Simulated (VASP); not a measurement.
# YS (I4/mmm) in VASP: notebook

The runs below take YS through single point, with r2SCAN.

All numbers are computed with VASP 6.6.1; they aren't measurements. Logs are shortened: lines on timing, memory, paths and dates and some standing lists are left out, and cuts for length are marked.

### 1 The cell of the first run

Symmetry: I4/mmm, No. 139, tetragonal system. Conventional cell: a = 3.880 Å, b = 3.880 Å, c = 5.323 Å, α = 90.00°, β = 90.00°, γ = 90.00°. Within 3.5 Å of Y (site symmetry 4/mmm) lie 6 S at 2.66 to 2.74 Å. Within 3.5 Å of S (site symmetry 4/mmm) lie 6 Y at 2.66 to 2.74 Å.

### 2 Single point, r2SCAN (strain +0.000 along x and y, -0.030 along z)

Contents of POSCAR:

```
YS
1.0
    0.0000000000      2.7436500000      2.6613405000
    2.7436500000      0.0000000000      2.6613405000
    2.7436500000      2.7436500000      0.0000000000
Y S
1 1
Direct
    0.5000000000      0.5000000000      0.5000000000
    0.0000000000      0.0000000000      0.0000000000
```

Contents of INCAR.step1:

```
SYSTEM = YS
ALGO = Normal
EDIFF = 1E-4
ENCUT = 520
GGA = PE
ISMEAR = 0
LASPH = .TRUE.
LCHARG = .FALSE.
LREAL = .FALSE.
LWAVE = .TRUE.
NBANDS = 16
NELM = 60
PREC = Accurate
SIGMA = 0.15
```

Contents of INCAR.step2:

```
SYSTEM = YS
ALGO = Normal
EDIFF = 1E-7
ENCUT = 520
ISIF = 2
ISMEAR = 0
ISTART = 1
LASPH = .TRUE.
LCHARG = .FALSE.
LMIXTAU = .TRUE.
LREAL = .FALSE.
LWAVE = .FALSE.
METAGGA = R2SCAN
NBANDS = 16
NELM = 60
PREC = Accurate
SIGMA = 0.15
```

Contents of KPOINTS:

```
k-points
0
G
  16 16 16
  0 0 0
```

Potentials or basis: VASP PAW PBE potentials, release 64 (Y_sv, S).

Command:

```sh
$ cat potpaw_PBE.64/Y_sv/POTCAR potpaw_PBE.64/S/POTCAR > POTCAR
$ cp INCAR.step1 INCAR
$ mpirun -np 1 vasp_std > vasp.out
$ cp INCAR.step2 INCAR
$ mpirun -np 1 vasp_std > vasp.out
```

OUTCAR:

```text
SYSTEM = YS
   EDIFF = 1E-7
   ENCUT = 520
   ISIF = 2
   ISMEAR = 0
   ISTART = 1
   LASPH = .TRUE.
   LREAL = .FALSE.
   METAGGA = R2SCAN
   NELM = 60
   PREC = Accurate

 ion  position               nearest neighbor table
   1  0.500  0.500  0.500-   2 2.66   2 2.66   2 2.74   2 2.74   2 2.74   2 2.74
   2  0.000  0.000  0.000-   1 2.66   1 2.66   1 2.74   1 2.74   1 2.74   1 2.74

  LATTYP: Found a body centered tetragonal cell.
 ALAT       =     3.8801070404
 C/A-ratio  =     1.3717871555

  Lattice vectors:

 A1 = (   0.0000000000,  -2.7436500000,  -2.6613405000)
 A2 = (   0.0000000000,   2.7436500000,  -2.6613405000)
 A3 = (   2.7436500000,   0.0000000000,   2.6613405000)

Analysis of symmetry for initial positions (statically):
=====================================================================
 Subroutine PRICEL returns:
 Original cell was already a primitive cell.

 Routine SETGRP: Setting up the symmetry group for a
 body centered tetragonal supercell.

 Subroutine GETGRP returns: Found 16 space group operations
 (whereof 16 operations were pure point group operations)
 out of a pool of 16 trial point group operations.

The static configuration has the point symmetry D_4h.

Analysis of symmetry for dynamics (positions and initial velocities):
=====================================================================
 Subroutine PRICEL returns:
 Original cell was already a primitive cell.

 Routine SETGRP: Setting up the symmetry group for a
 body centered tetragonal supercell.

 Subroutine GETGRP returns: Found 16 space group operations
 (whereof 16 operations were pure point group operations)
 out of a pool of 16 trial point group operations.

The dynamic configuration has the point symmetry D_4h.

 Subroutine INISYM returns: Found 16 space group operations
 (whereof 16 operations are pure point group operations),
 and found     1 'primitive' translations

----------------------------------------------------------------------------------------

                                     Primitive cell

  volume of cell :      40.0671

  direct lattice vectors                    reciprocal lattice vectors
     0.000000000  2.743650000  2.661340500    -0.182238988  0.182238988  0.187875246
     2.743650000  0.000000000  2.661340500     0.182238988 -0.182238988  0.187875246
     2.743650000  2.743650000  0.000000000     0.182238988  0.182238988 -0.187875246

  length of vectors
     3.822348569  3.822348569  3.880107040     0.318934485  0.318934485  0.318934485

[... 81 lines left out ...]
   LREAL  =      F    real-space projection
   EDIFFG = 0.1E-05   stopping-criterion for IOM
   NSW    =      0    number of steps for IOM
   IBRION =     -1    ionic relax: 0-MD 1-quasi-New 2-CG
   NFREE  =      0    steps in history (QN), initial steepest desc. (CG)
   ISIF   =      2    stress and relaxation
   ISYM   =      2    0-nonsym 1-usesym 2-fastsym
   POTIM  = 0.5000    time-step for ionic-motion
   TEBEG  =    0.0;   TEEND  =   0.0 temperature during run
   PSTRESS=    0.0 pullay stress
   NELECT =      17.0000    total number of electrons
   NUPDOWN=      -1.0000    fix difference up-down
   EMIN   =  10.00;   EMAX   =-10.00  energy-range for DOS
   EFERMI =   0.00;   METHOD = LEGACY
   ISMEAR =     0;   SIGMA  =   0.15  broadening in eV -4-tet -1-fermi 0-gaus
   EFERMI_NEDOS =   21; number of points for ismear=-14 and -15
   IALGO  =     38    algorithm
   IMIX   =      4    mixing-type and parameters
     AMIX     =   0.40;   BMIX     =  1.00
     AMIX_MAG =   1.60;   BMIX_MAG =  1.00
  volume/ion in A,a.u.               =      20.03       135.19
  Fermi-wavevector in a.u.,A,eV,Ry     =   1.230161  2.324667 20.589634  1.513295
  Thomas-Fermi vector in A             =   2.365020
   LORBIT       =      0    0 simple, 1 ext, 2 COOP (PROOUT), +10 PAW based schemes
   METAGGA = R2SCAN    functional components
   LHFCALC =     F    Hartree Fock is set to
   AEXX    =    0.0000 exact exchange contribution
   IVDW    =     0    specifies the selected vdW correction
   LEPSILON=     F    determine dielectric tensor
   LRPA    =     F    only Hartree local field effects (RPA)
 non-spin polarized calculation
 Gauss-broadening in eV      SIGMA  =   0.15
  energy-cutoff  :      520.00
  volume of cell :       40.07
 maximum number of plane-waves:      1094
   NGX = 15   NGY = 15   NGZ = 15

 number of electron      16.9999999 magnetization

 Free energy of the ion-electron system (eV)
  ---------------------------------------------------
  ext. energy  EPLUGINS =         0.00000000
  ---------------------------------------------------
  free energy    TOTEN  =       -32.78403216 eV

  energy without entropy =      -32.77535433  energy(sigma->0) =      -32.77969325

 E-fermi :   7.3724     XC(G=0): -11.2175

 val. band max:        7.3636849473   @ k =  -0.1875   0.1875   0.0625
 cond. band min:       7.3725457238   @ k =   0.3750   0.0000   0.1250
 fundamental gap:      0.0088607765
 Fermi energy:         7.3723753418

 k-point     1 :       0.0000    0.0000    0.0000
  band No.  band energies     occupation
      1     -37.6274      2.00000
      2     -16.9169      2.00000
      3     -16.9087      2.00000
      4     -16.9087      2.00000
      5      -8.8345      2.00000
      6       3.4071      2.00000
[... 433 lines left out ...]
      3     -16.9285      2.00000
      4     -16.9099      2.00000
      5      -8.7132      2.00000
      6       2.8163      2.00000
[... 8 lines left out ...]
     15      15.0951      0.00000
     16      19.0554      0.00000

 [... further k-points ...]

------------------------ aborting loop because EDIFF is reached ----------------------------------------

  FORCE on cell =-STRESS in cart. coord.  units (eV):
  Direction    XX          YY          ZZ          XY          YZ          ZX
  --------------------------------------------------------------------------------------
  -------------------------------------------------------------------------------------
  Total        0.7646333      0.7646333      2.9063904      0.0000000      0.0000000      0.0000000
  in kB       30.5756646     30.5756646    116.2188787      0.0000000      0.0000000      0.0000000
  external PRESSURE =      59.1234026 kB  Pullay stress =       0.0000000 kB

 VOLUME and BASIS-vectors are now :
 -----------------------------------------------------------------------------
  energy-cutoff  :      520.00
  volume of cell :       40.07
      direct lattice vectors                 reciprocal lattice vectors
     0.000000000  2.743650000  2.661340500    -0.182238988  0.182238988  0.187875246
     2.743650000  0.000000000  2.661340500     0.182238988 -0.182238988  0.187875246
     2.743650000  2.743650000  0.000000000     0.182238988  0.182238988 -0.187875246

 POSITION                                       TOTAL-FORCE (eV/Angst)
 -----------------------------------------------------------------------------------
      2.74365      2.74365      2.66134         0.000000     -0.000000      0.000000
      0.00000      0.00000      0.00000        -0.000000      0.000000      0.000000
 -----------------------------------------------------------------------------------
    total drift:                                0.000000      0.000000      0.000000

  FREE ENERGIE OF THE ION-ELECTRON SYSTEM (eV)
  ---------------------------------------------------
  free  energy   TOTEN  =       -32.7840321619 eV

  energy  without entropy=      -32.7753543295  energy(sigma->0) =      -32.77969325
```

OUTCAR.step1:

```text
SYSTEM = YS
   EDIFF = 1E-4
   ENCUT = 520
   GGA = PE
   ISMEAR = 0
   LASPH = .TRUE.
   LREAL = .FALSE.
[... 677 lines left out ...]
      2.74365      2.74365      2.66134        -0.000000     -0.000000      0.000000
      0.00000      0.00000      0.00000         0.000000      0.000000      0.000000
 -----------------------------------------------------------------------------------
    total drift:                                0.000000      0.000000      0.000000

  FREE ENERGIE OF THE ION-ELECTRON SYSTEM (eV)
  ---------------------------------------------------
  free  energy   TOTEN  =       -14.5461809219 eV

  energy  without entropy=      -14.5370850738  energy(sigma->0) =      -14.54163300
```

It took 7.8 min on 1 thread of Intel Xeon 6975P-C (Granite Rapids), shared host; peak memory 0.38 GiB.

What came out:

| Quantity | Value |
| --- | --- |
| Free energy | -32.7840 eV |
| Pressure | 5.9 GPa |
| Band gap on the k mesh | zero (an odd number of electrons rules out a gap without spin polarisation) |

Stress tensor (GPa, compression positive):
```
 3.06  0.00  0.00
 0.00  3.06  0.00
 0.00  0.00 11.62
```

Levels at points of the mesh, in eV from the Fermi level:
| k point | band 5 | band 6 | band 7 | band 8 | band 9 | band 10 | band 11 | band 12 | band 13 | band 14 |
| --- | --- | --- | --- | --- | --- | --- | --- | --- | --- | --- |
| (0.00, 0.00, 0.00) | -16.21 | -3.97 | -3.97 | -3.85 | -0.33 | -0.33 | -0.01 | 0.60 | 0.66 | 2.07 |
| (0.50, 0.00, 0.00) | -14.76 | -7.74 | -5.88 | -5.87 | 2.19 | 2.90 | 3.02 | 3.08 | 6.00 | 6.33 |
| (0.50, 0.50, 0.00) | -15.55 | -5.96 | -4.74 | -4.74 | -2.51 | 2.10 | 3.71 | 4.04 | 4.04 | 4.60 |
| (0.50, 0.00, 0.50) | -15.57 | -6.17 | -4.64 | -4.57 | -2.51 | 1.94 | 3.79 | 3.96 | 4.20 | 4.50 |

Caveat: the cell differs from its parent crystal (strain +0.000 along x and y, -0.030 along z); the stress differs along the axes, from 3 to 12 GPa; the PAW data sets were made with another functional, which shifts forces and pressure a little; an odd number of electrons without spin polarisation forces a metal; a magnetic or distorted state may lie lower.

(Continued in part 2 of 2.)
